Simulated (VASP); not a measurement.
# Which native defect does GaS form most easily?, part 5 of 17

Aim: formation energies of the vacancies and antisites of GaS, in the two limits of its composition. The start is a cell from a database of measured crystal structures.

VASP 6.6.1, plane waves and PAW; the level of theory is named at each step.

So far. Step 2 (The host at zero pressure): An edge changed by 10 % against the database cell. Without a dispersion term, weakly bound directions of a crystal swell by this much or more. Step 3 (Relax the host again, on a new basis): The run ended after 2 ionic steps, 0.000 eV below its first step, once forces and stress met EDIFFG = -0.02.

### 5. The supercell without the defect

Level of this step: PBE; plane waves and PAW (Ga, S) (VASP).

System of this step: GaS. The structure is hexagonal, space group P6_3/mmc (No. 194). Conventional cell: a = 3.643 Å, b = 3.643 Å, c = 17.038 Å, α = 90.00°, β = 90.00°, γ = 120.00°. Ga has 3 S at 2.37 Å and 1 Ga at 2.48 Å nearest. Nearest to S lie 3 Ga at 2.37 Å. Farther neighbours and most contacts between anions are not listed.

The same cell, mesh and cutoff without the defect give the energy to subtract and, in a gapped host, the band edges to count from, so that most errors cancel.

Contents of INCAR:

```
SYSTEM = GaS
PREC = Normal
ENCUT = 300
EDIFF = 1E-05
NELM = 120
ISMEAR = 0
SIGMA = 0.05
LREAL = Auto
ALGO = Fast
GGA = PE
LORBIT = 11
LWAVE = .FALSE.
LCHARG = .FALSE.
NCORE = 8
```

Contents of POSCAR:

```
GaS
1.0
    7.2862163590      0.0000000000      0.0000000000
   -3.6431081796      6.3100484646      0.0000000000
    0.0000000000      0.0000000000     17.0378239567
Ga S
16 16
Direct
    0.3333333334      0.1666666666      0.8226865250
    0.3333333334      0.6666666667      0.8226865250
    0.8333333334      0.1666666666      0.8226865250
    0.8333333334      0.6666666667      0.8226865250
    0.1666666667      0.3333333334      0.3226865250
    0.1666666666      0.8333333333      0.3226865250
    0.6666666667      0.3333333334      0.3226865250
    0.6666666666      0.8333333333      0.3226865250
    0.3333333334      0.1666666666      0.6773134750
    0.3333333334      0.6666666667      0.6773134750
    0.8333333334      0.1666666666      0.6773134750
    0.8333333334      0.6666666667      0.6773134750
    0.1666666667      0.3333333334      0.1773134750
    0.1666666666      0.8333333333      0.1773134750
    0.6666666667      0.3333333334      0.1773134750
    0.6666666666      0.8333333333      0.1773134750
    0.3333333334      0.1666666666      0.3866971196
    0.3333333334      0.6666666667      0.3866971196
    0.8333333334      0.1666666666      0.3866971196
    0.8333333334      0.6666666667      0.3866971196
    0.1666666667      0.3333333334      0.8866971196
    0.1666666666      0.8333333333      0.8866971196
    0.6666666667      0.3333333334      0.8866971196
    0.6666666666      0.8333333333      0.8866971196
    0.3333333334      0.1666666666      0.1133028804
    0.3333333334      0.6666666667      0.1133028804
    0.8333333334      0.1666666666      0.1133028804
    0.8333333334      0.6666666667      0.1133028804
    0.1666666667      0.3333333334      0.6133028804
    0.1666666666      0.8333333333      0.6133028804
    0.6666666667      0.3333333334      0.6133028804
    0.6666666666      0.8333333333      0.6133028804
```

Contents of KPOINTS:

```
Automatic mesh
0
Gamma
2 2 1
0 0 0
```

Potentials, in the order of the species: Ga and S (PBE family, release 64).

Started as:

```
mpirun -np 8 vasp_std
```

Output:

```text
[banner, memory and clock lines left out]
running    8 mpi-ranks, on    1 nodes
 distrk:  each k-point on    8 cores,    1 groups
 distr:  one band on    8 cores,    1 groups

 POSCAR found type information on POSCAR GaS
 POSCAR found :  2 types and      32 ions
 [... a notice as in an earlier step ...]

 LDA part: xc-table for (Slater+PW92), standard interpolation
 POSCAR, INCAR and KPOINTS ok, starting setup
 FFT: planning ... GRIDC
 FFT: planning ... GRID_SOFT
 FFT: planning ... GRID
 WAVECAR not read
 entering main loop
       N       E                     dE             d eps       ncg     rms          rms(c)
DAV:   1     0.603160381645E+03    0.60316E+03   -0.41703E+04   356   0.867E+02
DAV:   2    -0.675247863794E+02   -0.67069E+03   -0.64113E+03   446   0.186E+02
DAV:   3    -0.135044080648E+03   -0.67519E+02   -0.66873E+02   432   0.642E+01
DAV:   4    -0.137080264294E+03   -0.20362E+01   -0.20197E+01   440   0.123E+01
DAV:   5    -0.137150759018E+03   -0.70495E-01   -0.70354E-01   432   0.227E+00    0.252E+01
RMM:   6    -0.133129927358E+03    0.40208E+01   -0.78588E+00   361   0.550E+00    0.162E+01
RMM:   7    -0.133067798866E+03    0.62128E-01   -0.84771E+00   371   0.554E+00    0.443E+00
RMM:   8    -0.132772658572E+03    0.29514E+00   -0.21718E+00   365   0.322E+00    0.802E-01
RMM:   9    -0.132743289406E+03    0.29369E-01   -0.12838E-01   401   0.108E+00    0.215E-01
RMM:  10    -0.132745775224E+03   -0.24858E-02   -0.24145E-02   437   0.371E-01    0.182E-01
RMM:  11    -0.132747077457E+03   -0.13022E-02   -0.11849E-02   410   0.256E-01    0.194E-01
RMM:  12    -0.132745940183E+03    0.11373E-02   -0.22143E-03   423   0.126E-01    0.456E-02
RMM:  13    -0.132746147294E+03   -0.20711E-03   -0.21097E-03   426   0.954E-02    0.679E-02
RMM:  14    -0.132746034091E+03    0.11320E-03   -0.20719E-04   420   0.421E-02    0.285E-02
RMM:  15    -0.132746012665E+03    0.21425E-04   -0.16474E-04   423   0.281E-02    0.574E-03
RMM:  16    -0.132746016440E+03   -0.37745E-05   -0.18057E-05   285   0.128E-02
   1 F= -.13274602E+03 E0= -.13274602E+03  d E =-.136369E-12
```

It took 8 s on 8 MPI ranks of Intel Xeon Platinum 8259CL at 2.50GHz (Skylake/Cascade Lake), shared host; peak memory 0.98 GiB; 59 s of CPU time.

From OUTCAR (step 5):

```text
   k-points           NKPTS =      2   k-points in BZ     NKDIM =      2   number of bands    NBANDS=     89

   ENCUT  =  300.0 eV  22.05 Ry    4.70 a.u.  10.29 10.29 24.06*2*pi/ulx,y,z

   NELECT =     144.0000    total number of electrons

 E-fermi :   1.6214

 k-point     1 :       0.0000    0.0000    0.0000
  band No.  band energies     occupation
    ...
     68       0.2571      2.00000
     69       0.2787      2.00000
     70       0.2787      2.00000
     71       0.6418      2.00000
     72       1.3730      2.00000
     73       3.2411      0.00000
     74       3.4520      0.00000
     75       3.4521      0.00000
     76       3.4521      0.00000
     77       3.6016      0.00000
    ...

  Total        1.1067321      1.1067321     -0.5164065     -0.0000000      0.0000000      0.0000000
  in kB        2.2636235      2.2636235     -1.0562176     -0.0000000      0.0000000      0.0000000
  external PRESSURE =       1.1570098 kB  Pullay stress =       0.0000000 kB

 POSITION                                       TOTAL-FORCE (eV/Angst)
 -----------------------------------------------------------------------------------
      1.82155      1.05167     14.01679        -0.000000     -0.000000      0.006095
      0.00000      4.20670     14.01679        -0.000000     -0.000000      0.006095
      5.46466      1.05167     14.01679        -0.000000     -0.000000      0.006095
      3.64311      4.20670     14.01679        -0.000000     -0.000000      0.006095
     -0.00000      2.10335      5.49788        -0.000000     -0.000000      0.006095
     -1.82155      5.25837      5.49788        -0.000000     -0.000000      0.006095
      3.64311      2.10335      5.49788        -0.000000     -0.000000      0.006095
      1.82155      5.25837      5.49788         0.000000     -0.000000      0.006095
      1.82155      1.05167     11.53995        -0.000000      0.000000     -0.006095
      0.00000      4.20670     11.53995        -0.000000     -0.000000     -0.006095
      5.46466      1.05167     11.53995        -0.000000     -0.000000     -0.006095
      3.64311      4.20670     11.53995        -0.000000     -0.000000     -0.006095
     -0.00000      2.10335      3.02104        -0.000000     -0.000000     -0.006095
     -1.82155      5.25837      3.02104        -0.000000     -0.000000     -0.006095
      3.64311      2.10335      3.02104        -0.000000     -0.000000     -0.006095
      1.82155      5.25837      3.02104        -0.000000     -0.000000     -0.006095
      1.82155      1.05167      6.58848        -0.000000     -0.000000     -0.027823
      0.00000      4.20670      6.58848        -0.000000     -0.000000     -0.027823
      5.46466      1.05167      6.58848        -0.000000     -0.000000     -0.027823
      3.64311      4.20670      6.58848        -0.000000     -0.000000     -0.027823
     -0.00000      2.10335     15.10739         0.000000     -0.000000     -0.027823
     -1.82155      5.25837     15.10739        -0.000000      0.000000     -0.027823
      3.64311      2.10335     15.10739         0.000000     -0.000000     -0.027823
      1.82155      5.25837     15.10739         0.000000     -0.000000     -0.027823
[...]
-----------------------------------------------------------------------------------
    total drift:                               -0.000002     -0.000000     -0.000000

  FREE ENERGIE OF THE ION-ELECTRON SYSTEM (eV)
  ---------------------------------------------------
  free  energy   TOTEN  =      -132.7460164396 eV

  energy  without entropy=     -132.7460164396  energy(sigma->0) =     -132.74601644

[... 2 parts as in an earlier step ...]

[... 9 further parts left out ...]
```

Numbers from this step:

| Property | Result |
| --- | --- |
| electronic cycles | 16 |
| electrons | 144 |
| free energy (TOTEN) | -132.7460 eV |
| Fermi energy | 1.621 eV |
| gap on the k-mesh | 1.868 eV |

No direct gap is given, since this cell folds other wave vectors onto the zone centre.

The perfect cell has a gap of 1.87 eV on this mesh, with its valence-band top at 1.373 eV, and charged states follow.

### 6. Reference Ga

This step: PBE; plane waves and PAW (Ga) (VASP 6.6.1).

System of this step: Ga. The structure is orthorhombic, space group Cmce (No. 64). Conventional cell: a = 4.432 Å, b = 7.598 Å, c = 4.556 Å, α = 90.00°, β = 90.00°, γ = 90.00°. Ga has 7 Ga at 2.49 to 2.75 Å nearest.

The reference for Ga is its crystal, relaxed at the cutoff of the large cell.

Contents of INCAR:

```
SYSTEM = Ga
PREC = Normal
ENCUT = 300
EDIFF = 1E-05
NELM = 120
ISMEAR = 1
SIGMA = 0.1
LREAL = Auto
ALGO = Fast
GGA = PE
NBANDS = 12
LORBIT = 11
LWAVE = .FALSE.
LCHARG = .FALSE.
KPAR = 8
IBRION = 2
NSW = 25
ISIF = 3
EDIFFG = -0.02
POTIM = 0.4
```

Contents of POSCAR:

```
Ga
1.0
    2.2160233304     -3.7989918401      0.0000000000
    2.2160233304      3.7989918401      0.0000000000
    0.0000000000      0.0000000000      4.5555035300
Ga
4
Direct
    0.6556957200      0.3443042800      0.4154013900
    0.8443042800      0.1556957200      0.9154013900
    0.3443042800      0.6556957200      0.5845986100
    0.1556957200      0.8443042800      0.0845986100
```

Contents of KPOINTS:

```
Automatic mesh
0
Gamma
7 7 6
0 0 0
```

PAW data sets: Ga (PBE family, release 64).

Started as:

```
mpirun -np 8 vasp_std
```

Output:

```text
[banner, memory and clock lines left out]
running    8 mpi-ranks, on    1 nodes
 distrk:  each k-point on    1 cores,    8 groups
 distr:  one band on    1 cores,    1 groups

 POSCAR found type information on POSCAR Ga
 POSCAR found :  1 types and       4 ions
 [... a notice as in an earlier step ...]

|                                                                             |
|               ----> ADVICE to this user running VASP <----                  |
|                                                                             |
|     You have a (more or less) 'small supercell' and for smaller cells       |
|     it is recommended to use the reciprocal-space projection scheme!        |
|     The real-space optimization is not efficient for small cells and it     |
|     is also less accurate ...                                               |
|     Therefore, set LREAL=.FALSE. in the INCAR file.                         |
|                                                                             |

 LDA part: xc-table for (Slater+PW92), standard interpolation
 POSCAR, INCAR and KPOINTS ok, starting setup
 FFT: planning ... GRIDC
 FFT: planning ... GRID_SOFT
 FFT: planning ... GRID
 WAVECAR not read
 entering main loop
       N       E                     dE             d eps       ncg     rms          rms(c)
DAV:   1     0.147603305558E+02    0.14760E+02   -0.30458E+03  1536   0.502E+02
DAV:   2    -0.107544232714E+02   -0.25515E+02   -0.24522E+02  1932   0.848E+01
DAV:   3    -0.117044073638E+02   -0.94998E+00   -0.93954E+00  2036   0.166E+01
DAV:   4    -0.117098317211E+02   -0.54244E-02   -0.54206E-02  1788   0.115E+00
DAV:   5    -0.117098535700E+02   -0.21849E-04   -0.21844E-04  1964   0.613E-02    0.505E+00
RMM:   6    -0.116297777736E+02    0.80076E-01   -0.10355E-02  1536   0.103E+00    0.296E+00
RMM:   7    -0.115812205768E+02    0.48557E-01   -0.26391E-02  1536   0.156E+00    0.234E-01
RMM:   8    -0.115814774100E+02   -0.25683E-03   -0.11283E-03  1536   0.278E-01    0.245E-02
RMM:   9    -0.115815033682E+02   -0.25958E-04   -0.69294E-05  1517   0.585E-02    0.913E-03
RMM:  10    -0.115815065060E+02   -0.31378E-05   -0.99236E-06  1135   0.219E-02
   1 F= -.11581507E+02 E0= -.11581395E+02  d E =-.115815E+02
 curvature:   0.00 expect dE= 0.000E+00 dE for cont linesearch  0.000E+00
 trial: gam= 0.00000 g(F)=  0.231E-03 g(S)=  0.865E-01 ort = 0.000E+00 (trialstep = 0.100E+01)
 search vector abs. value=  0.867E-01
 bond charge predicted
       N       E                     dE             d eps       ncg     rms          rms(c)
DAV:   1    -0.116465553306E+02   -0.65052E-01   -0.54976E-01  1700   0.376E+00    0.702E-01
RMM:   2    -0.116370726134E+02    0.94827E-02   -0.84277E-03  1536   0.670E-01    0.386E-01
RMM:   3    -0.116315098149E+02    0.55628E-02   -0.61625E-03  1536   0.479E-01    0.757E-02
RMM:   4    -0.116315339122E+02   -0.24097E-04   -0.35250E-04  1536   0.120E-01    0.394E-02
RMM:   5    -0.116315449309E+02   -0.11019E-04   -0.23678E-05  1267   0.311E-02    0.449E-03
RMM:   6    -0.116315448143E+02    0.11665E-06   -0.27434E-06  1025   0.929E-03
   2 F= -.11631545E+02 E0= -.11631515E+02  d E =-.500383E-01
[...]
3 F= -.11633497E+02 E0= -.11633496E+02  d E =-.519902E-01
[...]
4 F= -.11633512E+02 E0= -.11633505E+02  d E =-.520051E-01
[...]
5 F= -.11633490E+02 E0= -.11633478E+02  d E =-.519840E-01
 curvature:  -1.77 expect dE=-0.277E-03 dE for cont linesearch -0.184E-04
 ZBRENT: accuracy reached
 trial: gam=-0.00914 g(F)=  0.803E-04 g(S)=  0.762E-04 ort = 0.949E-03 (trialstep = 0.105E+01)
 search vector abs. value=  0.146E-03
 bond charge predicted
       N       E                     dE             d eps       ncg     rms          rms(c)
DAV:   1    -0.116336232702E+02   -0.12790E-03   -0.92340E-04  1828   0.150E-01    0.126E-02
RMM:   2    -0.116336241808E+02   -0.91061E-06   -0.41143E-05  1334   0.358E-02
   6 F= -.11633624E+02 E0= -.11633616E+02  d E =-.133703E-03
 trial-energy change:   -0.000134  1 .order   -0.000133   -0.000154   -0.000112
 step:   3.8412(harm=  3.8412)  dis= 0.00298  next Energy=   -11.633774 (dE=-0.284E-03)
 reached required accuracy - stopping structural energy minimisation
```

Elapsed: 7.6 s, on 8 MPI ranks; peak memory 1.1 GiB; 56 s of CPU time.

OUTCAR, selected parts (step 6):

```text
   k-points           NKPTS =     64   k-points in BZ     NKDIM =     64   number of bands    NBANDS=     12

   ENCUT  =  300.0 eV  22.05 Ry    4.70 a.u.   6.21  6.21  6.43*2*pi/ulx,y,z

   NELECT =      12.0000    total number of electrons

 E-fermi :   2.1290

 k-point     1 :       0.0000    0.0000    0.0000
  band No.  band energies     occupation
    ...
      2      -2.2481      2.00000
      3      -1.7290      2.00000
      4       0.4815      2.00000
      5       0.5336      2.00000
      6       1.4001      2.00000
      7       2.9906     -0.00000
      8       3.0873     -0.00000
      9       3.2516     -0.00000
     10       7.0538      0.00000
     11       7.3022      0.00000
    ...

  Total        0.0536386      0.0506369     -0.0077507      0.0000000      0.0000000      0.0000000
  in kB        1.0544211      0.9954155     -0.1523624      0.0000000      0.0000000      0.0000000
  external PRESSURE =       0.6324914 kB  Pullay stress =       0.0000000 kB

 POSITION                                       TOTAL-FORCE (eV/Angst)
 -----------------------------------------------------------------------------------
      2.26194     -1.20752      1.92940         0.000000     -0.004108      0.019328
      2.26194     -2.67443      4.24990         0.000000      0.004108      0.019328
      2.26194      1.20752      2.71160         0.000000      0.004108     -0.019328
      2.26194      2.67443      0.39110         0.000000     -0.004108     -0.019328
 -----------------------------------------------------------------------------------
    total drift:                               -0.000000     -0.000000      0.000000

  FREE ENERGIE OF THE ION-ELECTRON SYSTEM (eV)
  ---------------------------------------------------
  free  energy   TOTEN  =       -11.6336241808 eV

  energy  without entropy=      -11.6335998685  energy(sigma->0) =      -11.63361608

[... 1 part as in an earlier step ...]

[... 15 further parts left out ...]
```

The k-mesh is coarse for a metal. The run keeps the 8 symmetry operations of its start, so it cannot find a distortion of lower symmetry.

Relaxation path:

```csv
step,energy less that of the first step (eV),largest force (eV/Å),pressure (GPa),volume (Å³)
1,0.0000,0.0387,3.61,76.70
2,-0.0500,0.0187,0.64,80.60
3,-0.0520,0.0246,-0.04,81.70
4,-0.0520,0.0250,-0.01,81.60
5,-0.0520,0.0228,0.03,81.50
6,-0.0521,0.0198,0.06,81.50
```

```
conventional cell, symmetrised  before  after  change
                         a (Å)   4.432  4.524  +2.1 %
                         b (Å)   7.598  7.764  +2.2 %
                         c (Å)   4.556  4.641  +1.9 %
              volume (Å³/atom)   19.18  20.38  +6.3 %
```

The relaxed structure:

```xyz
4
Lattice="2.2619 -3.8820 0.0000 2.2619 3.8820 0.0000 0.0000 0.0000 4.6410" Properties=species:S:1:pos:R:3 pbc="T T T"
Ga    2.2619   -1.2075    1.9294
Ga    2.2619   -2.6744    4.2499
Ga    2.2619    1.2075    2.7116
Ga    2.2619    2.6744    0.3911
```

This step gave:

- electronic cycles: 26
- electrons: 12
- free energy (TOTEN): -11.63 eV
- Fermi energy: 2.129 eV
- labelled metallic, from the levels on this mesh: yes

The run ended after 6 ionic steps, 0.052 eV below its first step, once forces and stress met EDIFFG = -0.02.

Energy at zero smearing: -11.63362 eV.

[end of part 5 of 17]

[Lines on the potential files, build, host, timing and source positions are cut from VASP's logs without a mark.]

[Logs are printed without paths, hosts, clocks, repeated set-up lines and the standing remarks that a program may print on its own settings, such as how far it seeks lower states.]

[Hosts, paths, dates, database ids (printed as entryN), source tags and the programs' standing remarks are cut or masked in the printed files.]

[In band tables of VASP the shares of atoms and orbitals are scaled to a sum of 1 inside the atoms' spheres.]

[Runs that stopped without an error message from VASP are left out.]
